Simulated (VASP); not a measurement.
# GaTc in VASP: notebook

GaTc is run at these levels: r2SCAN+D3(BJ); tasks: single point, relaxation of shape and atoms at fixed volume.

Program: VASP 6.6.1. These are calculated values, not measurements. Logs are shortened: lines on timing, memory, paths and dates and some standing lists are left out, and cuts for length are marked.

### 1 The cell of the first run

It takes space group Amm2 (No. 38, orthorhombic). The conventional cell has a = 4.222 Å, b = 2.747 Å, c = 4.976 Å, α = 90.00°, β = 90.00°, γ = 90.00°. Within 3.5 Å of Ga (site symmetry mm2) lie 6 Tc at 2.66 to 2.67 Å and 6 Ga at 2.75 to 2.84 Å. Tc (site symmetry mm2) has 6 Ga at 2.66 to 2.67 Å and 6 Tc at 2.75 to 2.84 Å within 3.5 Å.

### 2 Single point, r2SCAN+D3(BJ)

POSCAR

```
GaTc
1.0
    2.8412518584     -0.0544024789      0.0000000000
   -1.4677447721      2.4333920843      0.0000000000
    0.0000000000      0.0000000000      4.2218896393
Ga Tc
1 1
Direct
    0.6622425531      0.3377574469      0.5000000000
    0.3377574469      0.6622425531      0.0000000000
```

INCAR.step1

```
SYSTEM = GaTc
  PREC = Accurate
  ENCUT = 550
  ISMEAR = -1
  SIGMA = 0.05
  LREAL = .False.
  LASPH = .True.
  NELM = 120
  ISYM = 0
  NBANDS = 20
  GGA = PE
  ALGO = Normal
  EDIFF = 1E-5
  LWAVE = .True.
  LCHARG = .False.
  GGA_COMPAT = .False.
```

INCAR.step2

```
SYSTEM = GaTc
  PREC = Accurate
  ENCUT = 550
  EDIFF = 1E-6
  ISMEAR = -1
  SIGMA = 0.05
  LREAL = .False.
  LASPH = .True.
  NELM = 120
  ALGO = Normal
  ISIF = 2
  LWAVE = .False.
  LCHARG = .True.
  METAGGA = R2SCAN
  LMIXTAU = .True.
  IVDW = 12
  VDW_S6 = 1.0
  VDW_S8 = 0.78981345
  VDW_A1 = 0.49484001
  VDW_A2 = 5.73083694
  LELF = .True.
  LVHAR = .True.
  ISYM = 0
  NBANDS = 20
  ISTART = 1
  GGA_COMPAT = .False.
```

KPOINTS

```
Automatic mesh
0
Gamma
  5 5 3
  0.5 0.5 0.5
```

Potentials or basis: VASP PAW PBE potentials, release 64 (Ga_d, Tc_pv).

On the command line:

```
$ cat potpaw_PBE.64/Ga_d/POTCAR potpaw_PBE.64/Tc_pv/POTCAR > POTCAR
$ cp INCAR.step1 INCAR
$ mpirun -np 1 vasp_std > vasp.out
$ cp INCAR.step2 INCAR
$ mpirun -np 1 vasp_std > vasp.out
```

OUTCAR:

```text
SYSTEM = GaTc
   PREC = Accurate
   ENCUT = 550
   EDIFF = 1E-6
   ISMEAR = -1
   LREAL = .False.
   LASPH = .True.
   NELM = 120
   ISIF = 2
   METAGGA = R2SCAN
   IVDW = 12
   ISYM = 0
   ISTART = 1
 IVDW          = 12

 ion  position               nearest neighbor table
   1  0.662  0.338  0.500-   2 2.66   2 2.66   2 2.67   2 2.67   2 2.67   2 2.67
   2  0.338  0.662  0.000-   1 2.66   1 2.66   1 2.67   1 2.67   1 2.67   1 2.67

IMPORTANT INFORMATION: All symmetrisations will be switched off!
NOSYMM: (Re-)initialisation of all symmetry stuff for point group C_1.

----------------------------------------------------------------------------------------

                                     Primitive cell

  volume of cell :      28.8525

  direct lattice vectors                    reciprocal lattice vectors
     2.841251858 -0.054402479  0.000000000     0.356069814  0.214769996  0.000000000
    -1.467744772  2.433392084  0.000000000     0.007960526  0.415750518  0.000000000
     0.000000000  0.000000000  4.221889639     0.000000000  0.000000000  0.236860763

  length of vectors
     2.841772643  2.841772643  4.221889639     0.415826723  0.415826723  0.236860763

  position of ions in fractional coordinates (direct lattice)
     0.662242553  0.337757447  0.500000000
     0.337757447  0.662242553  0.000000000

  ion indices of the primitive-cell ions
   primitive index   ion index
                 1           1
                 2           2

----------------------------------------------------------------------------------------

 KPOINTS: Automatic mesh

Automatic generation of k-mesh.
 Grid dimensions read from file:
 generate k-points for:    5    5    3

 Generating k-lattice:

  Cartesian coordinates                     Fractional coordinates (reciprocal lattice)
     0.071213963  0.042953999  0.000000000     0.200000000  0.000000000  0.000000000
     0.001592105  0.083150104  0.000000000     0.000000000  0.200000000  0.000000000
     0.000000000  0.000000000  0.078953588     0.000000000  0.000000000  0.333333333

  Length of vectors
     0.083165345  0.083165345  0.078953588

  Shift w.r.t. Gamma in fractional coordinates (k-lattice)
     0.500000000  0.500000000  0.500000000

 Subroutine IBZKPT returns following result:
 ===========================================

 Found     38 irreducible k-points:

 Following reciprocal coordinates:
            Coordinates               Weight
  0.100000  0.100000  0.166667      2.000000
 -0.100000 -0.100000  0.166667      2.000000
  0.300000  0.100000  0.166667      2.000000
 -0.300000 -0.100000  0.166667      2.000000
  0.100000  0.300000 -0.166667      2.000000
 -0.100000 -0.300000 -0.166667      2.000000
[... 16 lines left out ...]
 -0.300000  0.300000  0.166667      2.000000
  0.300000 -0.300000  0.166667      2.000000
 [... further k-points ...]
   k-points           NKPTS =     38   k-points in BZ     NKDIM =     38   number of bands    NBANDS=     20
   number of dos      NEDOS =    301   number of ions     NIONS =      2
   total plane-waves  NPLWV =  18432
   dimension x,y,z NGX =    24 NGY =   24 NGZ =   32
   dimension x,y,z NGXF=    48 NGYF=   48 NGZF=   64
   ions per type =               1   1
   NGX,Y,Z   is equivalent  to a cutoff of  14.04, 14.04, 12.60 a.u.
   NGXF,Y,Z  is equivalent  to a cutoff of  28.08, 28.08, 25.20 a.u.
 SYSTEM =  GaTc
   PREC   = accura    normal or accurate (medium, high low for compatibility)
   ISTART =      1    job   : 0-new  1-cont  2-samecut
   ICHARG =      0    charge: 1-file 2-atom 10-const
   ISPIN  =      1    spin polarized calculation?
   LNONCOLLINEAR =      F non collinear calculations
   LSORBIT =      F    spin-orbit coupling
   LASPH  =      T    aspherical Exc in radial PAW
   ENCUT  =  550.0 eV  40.42 Ry    6.36 a.u.   5.43  5.43  8.07*2*pi/ulx,y,z
   NELM   =    120;   NELMIN=  2; NELMDL=  0     # of ELM steps
   EDIFF  = 0.1E-05   stopping-criterion for ELM
   LREAL  =      F    real-space projection
   EDIFFG = 0.1E-04   stopping-criterion for IOM
   NSW    =      0    number of steps for IOM
   IBRION =     -1    ionic relax: 0-MD 1-quasi-New 2-CG
   NFREE  =      0    steps in history (QN), initial steepest desc. (CG)
   ISIF   =      2    stress and relaxation
   ISYM   =      0    0-nonsym 1-usesym 2-fastsym
   POTIM  = 0.5000    time-step for ionic-motion
   TEBEG  =    0.0;   TEEND  =   0.0 temperature during run
   PSTRESS=    0.0 pullay stress
   NELECT =      26.0000    total number of electrons
   NUPDOWN=      -1.0000    fix difference up-down
   EMIN   =  10.00;   EMAX   =-10.00  energy-range for DOS
   EFERMI =   0.00;   METHOD = LEGACY
   ISMEAR =    -1;   SIGMA  =   0.05  broadening in eV -4-tet -1-fermi 0-gaus
   EFERMI_NEDOS =   21; number of points for ismear=-14 and -15
   IALGO  =     38    algorithm
   IMIX   =      4    mixing-type and parameters
     AMIX     =   0.40;   BMIX     =  1.00
     AMIX_MAG =   1.60;   BMIX_MAG =  1.00
  volume/ion in A,a.u.               =      14.43        97.35
  Fermi-wavevector in a.u.,A,eV,Ry     =   1.581265  2.988158 34.019997  2.500399
  Thomas-Fermi vector in A             =   2.681367
   LORBIT       =      0    0 simple, 1 ext, 2 COOP (PROOUT), +10 PAW based schemes
   METAGGA = R2SCAN    functional components
   LHFCALC =     F    Hartree Fock is set to
   AEXX    =    0.0000 exact exchange contribution
   IVDW    =    12    specifies the selected vdW correction
   LEPSILON=     F    determine dielectric tensor
   LRPA    =     F    only Hartree local field effects (RPA)
 non-spin polarized calculation
  energy-cutoff  :      550.00
  volume of cell :       28.85
 maximum number of plane-waves:       857
 NGX is ok and might be reduce to    24
   NGX = 11   NGY = 11   NGZ = 17

 number of electron      25.9999993 magnetization

 Free energy of the ion-electron system (eV)
  ---------------------------------------------------
  ext. energy  EPLUGINS =         0.00000000
  ---------------------------------------------------
  free energy    TOTEN  =       -37.67284089 eV

  energy without entropy =      -37.66633383  energy(sigma->0) =      -37.66958736

 E-fermi :  10.0218     XC(G=0): -14.4436

 val. band max:        9.9956174741   @ k =   0.5000   0.5000   0.5000
 cond. band min:      10.1345641630   @ k =   0.1000   0.1000   0.5000
 fundamental gap:      0.1389466890
 Fermi energy:        10.0217509025

 k-point     1 :       0.1000    0.1000    0.1667
  band No.  band energies     occupation
      1     -29.9388      2.00000
      2     -29.8450      2.00000
      3     -29.6096      2.00000
      4      -5.1083      2.00000
      5      -5.0875      2.00000
      6      -5.0286      2.00000
[... 12 lines left out ...]
     19      25.4840      0.00000
     20      26.1232      0.00000

 k-point     2 :      -0.1000   -0.1000    0.1667
  band No.  band energies     occupation
      1     -29.9388      2.00000
      2     -29.8450      2.00000
      3     -29.6096      2.00000
      4      -5.1083      2.00000
      5      -5.0875      2.00000
      6      -5.0286      2.00000
[... 12 lines left out ...]
     19      25.4840      0.00000
     20      26.1232      0.00000

 k-point     3 :       0.3000    0.1000    0.1667
  band No.  band energies     occupation
      1     -30.2979      2.00000
      2     -29.8613      2.00000
      3     -29.7430      2.00000
      4      -5.2241      2.00000
      5      -5.0713      2.00000
      6      -4.9406      2.00000
[... 12 lines left out ...]
     19      22.6333      0.00000
     20      24.7161      0.00000

 k-point     4 :      -0.3000   -0.1000    0.1667
  band No.  band energies     occupation
      1     -30.2979      2.00000
      2     -29.8613      2.00000
      3     -29.7430      2.00000
      4      -5.2241      2.00000
      5      -5.0713      2.00000
      6      -4.9406      2.00000
[... 12 lines left out ...]
     19      22.6333      0.00000
     20      24.7161      0.00000

 k-point     5 :       0.1000    0.3000   -0.1667
  band No.  band energies     occupation
      1     -30.2979      2.00000
      2     -29.8613      2.00000
      3     -29.7430      2.00000
      4      -5.2241      2.00000
      5      -5.0713      2.00000
      6      -4.9406      2.00000
[... 12 lines left out ...]
     19      22.6333      0.00000
     20      24.7161      0.00000

 k-point     6 :      -0.1000   -0.3000   -0.1667
  band No.  band energies     occupation
      1     -30.2979      2.00000
      2     -29.8613      2.00000
      3     -29.7430      2.00000
      4      -5.2241      2.00000
      5      -5.0713      2.00000
      6      -4.9406      2.00000
[... 12 lines left out ...]
     19      22.6333      0.00000
     20      24.7161      0.00000

 k-point     7 :       0.5000    0.1000    0.1667
  band No.  band energies     occupation
      1     -30.3810      2.00000
      2     -29.8412      2.00000
      3     -29.8109      2.00000
      4      -5.2583      2.00000
      5      -5.1017      2.00000
      6      -4.9438      2.00000
[... 12 lines left out ...]
     19      22.3909      0.00000
     20      23.8625      0.00000
[... 277 lines left out ...]
 k-point    20 :       0.5000   -0.3000    0.1667
  band No.  band energies     occupation
      1     -30.1825      2.00000
      2     -29.9259      2.00000
      3     -29.8540      2.00000
      4      -5.1701      2.00000
      5      -5.0634      2.00000
      6      -4.9582      2.00000
[... 12 lines left out ...]
     19      21.7371      0.00000
     20      24.0196      0.00000

 k-point    21 :       0.3000    0.5000   -0.1667
  band No.  band energies     occupation
      1     -30.1825      2.00000
      2     -29.9259      2.00000
      3     -29.8540      2.00000
      4      -5.1701      2.00000
      5      -5.0634      2.00000
      6      -4.9582      2.00000
[... 12 lines left out ...]
     19      21.7371      0.00000
     20      24.0196      0.00000

 k-point    22 :      -0.3000    0.5000   -0.1667
  band No.  band energies     occupation
      1     -30.1825      2.00000
      2     -29.9259      2.00000
      3     -29.8540      2.00000
      4      -5.1701      2.00000
      5      -5.0634      2.00000
      6      -4.9582      2.00000
[... 12 lines left out ...]
     19      21.7371      0.00000
     20      24.0196      0.00000

 k-point    23 :      -0.3000    0.3000    0.1667
  band No.  band energies     occupation
      1     -30.0556      2.00000
      2     -29.9019      2.00000
      3     -29.6869      2.00000
      4      -5.2704      2.00000
      5      -5.0251      2.00000
      6      -4.9462      2.00000
[... 12 lines left out ...]
     19      22.9717      0.00000
     20      24.6011      0.00000

 k-point    24 :       0.3000   -0.3000    0.1667
  band No.  band energies     occupation
      1     -30.0556      2.00000
      2     -29.9019      2.00000
      3     -29.6869      2.00000
      4      -5.2704      2.00000
      5      -5.0251      2.00000
      6      -4.9462      2.00000
[... 12 lines left out ...]
     19      22.9717      0.00000
     20      24.6011      0.00000

 [... further k-points ...]

------------------------ aborting loop because EDIFF is reached ----------------------------------------

 Edisp (eV)   -0.47851

 E8    (eV) :    -0.1779

  FORCE on cell =-STRESS in cart. coord.  units (eV):
  Direction    XX          YY          ZZ          XY          YZ          ZX
  --------------------------------------------------------------------------------------
  -------------------------------------------------------------------------------------
  Total      -0.73583    -0.73467    -0.74282     0.00101    -0.00000    -0.00000
  in kB     -40.86058   -40.79601   -41.24898     0.05595    -0.00002    -0.00001
  external pressure =      -40.97 kB  Pullay stress =        0.00 kB

 VOLUME and BASIS-vectors are now :
 -----------------------------------------------------------------------------
  energy-cutoff  :      550.00
  volume of cell :       28.85
      direct lattice vectors                 reciprocal lattice vectors
     2.841251858 -0.054402479  0.000000000     0.356069814  0.214769996  0.000000000
    -1.467744772  2.433392084  0.000000000     0.007960526  0.415750518  0.000000000
     0.000000000  0.000000000  4.221889639     0.000000000  0.000000000  0.236860763

 POSITION                                       TOTAL-FORCE (eV/Angst)
 -----------------------------------------------------------------------------------
      1.38586      0.78587      2.11094        -0.002353      0.001358      0.000000
     -0.01235      1.59312      0.00000         0.002353     -0.001358     -0.000000
 -----------------------------------------------------------------------------------
    total drift:                               -0.003498      0.002019     -0.000001

  FREE ENERGIE OF THE ION-ELECTRON SYSTEM (eV)
  ---------------------------------------------------
  free  energy   TOTEN  =       -38.1513473607 eV

  energy  without entropy=      -38.1448402982  energy(sigma->0) =      -38.14809383
```

Wall time 49 s (1 thread of Intel Xeon Platinum 8259CL at 2.50GHz (Skylake/Cascade Lake), shared host); peak memory 0.17 GiB.

What came out:

| Property | Result |
| --- | --- |
| Free energy | -38.1513 eV |
| Pressure | -4.1 GPa |
| Band gap on the k mesh | zero (bands 13 and 14 overlap by 1.15 eV) |
| Dispersion energy per atom | -0.239 eV |

Forces on the atoms (eV/Å):
```
Ga  -0.002  0.001  0.000
Tc   0.002 -0.001  0.000
```

Caveat: the k points lie up to 0.52 Å⁻¹ apart, too coarse for converged energies and pressures of a metal; the PAW data sets were made with another functional, which shifts forces and pressure a little.

### 3 Single point, r2SCAN+D3(BJ)

POSCAR

```
GaTc
1.0
    2.8412518687     -0.0544024749      0.0000000000
   -1.4677447739      2.4333920953      0.0000000000
    0.0000000000      0.0000000000      4.2218896010
Ga Tc
1 1
Direct
    0.6622425548      0.3377574452      0.5000000000
    0.3377574452      0.6622425548      0.0000000000
```

INCAR.step1

```
SYSTEM = GaTc
ALGO     = Normal         ! electronic algorithm
EDIFF    = 1E-5           ! SCF threshold, eV
ENCUT    = 550            ! plane-wave cutoff, eV
GGA      = PE             ! functional
GGA_COMPAT= .FALSE.      
ISMEAR   = -1             ! smearing method
ISYM     = 0            
LASPH    = .TRUE.         ! aspherical terms in the spheres
LCHARG   = .FALSE.        ! write CHGCAR
LREAL    = .FALSE.        ! projectors in reciprocal space
LWAVE    = .TRUE.         ! write WAVECAR
NBANDS   = 20             ! bands
NELM     = 120            ! most SCF steps
PREC     = Accurate       ! precision mode
SIGMA    = 0.05           ! smearing width, eV
```

INCAR.step2

```
SYSTEM = GaTc
ALGO     = Normal         ! electronic algorithm
EDIFF    = 1E-6           ! SCF threshold, eV
ENCUT    = 550            ! plane-wave cutoff, eV
GGA_COMPAT= .FALSE.      
ISIF     = 2              ! what is computed and relaxed
ISMEAR   = -1             ! smearing method
ISTART   = 1            
ISYM     = 0            
IVDW     = 12             ! dispersion correction
LASPH    = .TRUE.         ! aspherical terms in the spheres
LCHARG   = .TRUE.         ! write CHGCAR
LELF     = .TRUE.         ! ELF
LMIXTAU  = .TRUE.       
LREAL    = .FALSE.        ! projectors in reciprocal space
LVHAR    = .TRUE.       
LWAVE    = .FALSE.        ! write WAVECAR
METAGGA  = R2SCAN         ! meta-GGA
NBANDS   = 20             ! bands
NELM     = 120            ! most SCF steps
PREC     = Accurate       ! precision mode
SIGMA    = 0.05           ! smearing width, eV
VDW_A1   = 0.49484001   
VDW_A2   = 5.73083694   
VDW_S6   = 1.0          
VDW_S8   = 0.78981345
```

KPOINTS is that of step 2.

Potentials or basis: VASP PAW PBE potentials, release 64 (Ga_d, Tc_pv).

On the command line:

```
$ cat potpaw_PBE.64/Ga_d/POTCAR potpaw_PBE.64/Tc_pv/POTCAR > POTCAR
$ cp INCAR.step1 INCAR
$ mpirun -np 1 vasp_std > vasp.out
$ cp INCAR.step2 INCAR
$ mpirun -np 1 vasp_std > vasp.out
```

Run time: 54 s. Hardware: 1 thread of Intel Xeon Platinum 8259CL at 2.50GHz (Skylake/Cascade Lake), shared host; peak memory 0.18 GiB.

It converged, with:

* Free energy: -38.1513 eV
* Pressure: -4.1 GPa
* Band gap on the k mesh: zero (bands 13 and 14 overlap by 1.15 eV)
* Dispersion energy per atom: -0.239 eV

Forces on the atoms (eV/Å):
```
Ga  -0.002  0.001  0.000
Tc   0.002 -0.001  0.000
```

Levels at points of the mesh, in eV from the Fermi level:
```
           k point  band 11  band 12  band 13  band 14  band 15  band 16
(0.50, 0.50, 0.50)    -3.46    -0.76    -0.03     0.36     2.78     3.02
```

Caveat: the k points lie up to 0.52 Å⁻¹ apart, too coarse for converged energies and pressures of a metal; the PAW data sets were made with another functional, which shifts forces and pressure a little.

(Part 1 of 2 ends here.)

The gap in the log of VASP goes by the Fermi energy; the results here count the filled bands.